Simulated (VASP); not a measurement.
## YAu2: electric field gradients with r2SCAN

YAu2:

```
CELL_PARAMETERS angstrom
-1.86141 1.86141 4.51562
1.86141 -1.86141 4.51562
1.86141 1.86141 -4.51562
ATOMIC_POSITIONS crystal
Y 0.00000 0.00000 0.00000
Au 0.66515 0.66515 0.00000
Au 0.33485 0.33485 0.00000
```

| Item | Value |
| --- | --- |
| Program | VASP 6.6.1 |
| Task | electric field gradients |
| Functional | r2SCAN |
| Potentials or basis | VASP PAW PBE potentials, release 64 (Y_sv, Au) |
| Cutoff | 520 eV |
| k mesh | 11 × 11 × 11 |
| Occupations | fermi-dirac, width 0.05 eV |
| Spin | no spin polarisation |
| Dipole correction | no |
| Further INCAR settings | ALGO = Normal; EDIFF = 1e-08; NBANDS = 24 |

```
Pressure                                : 0.0 GPa
Largest force                           : 0.009 eV/Å
Band gap on the k mesh                  : zero (an odd number of electrons rules out a gap without spin polarisation)
Largest electric field gradient by atom : Y -2.7; Au -128.7 V/Å²
```

Forces in eV/Å, atoms in the order of the input:
```
Y    0.000  0.000  0.000
Au   0.000  0.000  0.009
Au   0.000  0.000 -0.009
```

Stress tensor (GPa, compression positive):
```
 0.11  0.00  0.00
 0.00  0.11  0.00
 0.00  0.00 -0.16
```

Levels at points of the mesh, in eV from the Fermi level:
```tsv
k point	band 12	band 13	band 14	band 15	band 16	band 17	band 18	band 19	band 20	band 21
(0.00, 0.00, 0.00)	-4.69	-4.64	-4.64	-3.69	-1.03	1.51	1.62	1.81	1.81	4.46
```

Electric field gradients, principal values (V/Å²):
```csv
atom,least,middle,greatest (by size)
1 Y,1.340,1.340,-2.679
2 Au,64.365,64.366,-128.730
3 Au,64.365,64.366,-128.730
```

It took 9.3 min on 1 thread of Intel(R) Xeon(R) 6975P-C (Granite Rapids), on a shared host, peak memory 0.41 GiB.

Caveat: without QUAD_EFG the Cq values of the log hold for a quadrupole moment of 1 mb, not for the nuclei; the PAW data sets were made with another functional, which shifts forces and pressure a little; spin-orbit coupling is left out, which moves the levels of the heavy elements.
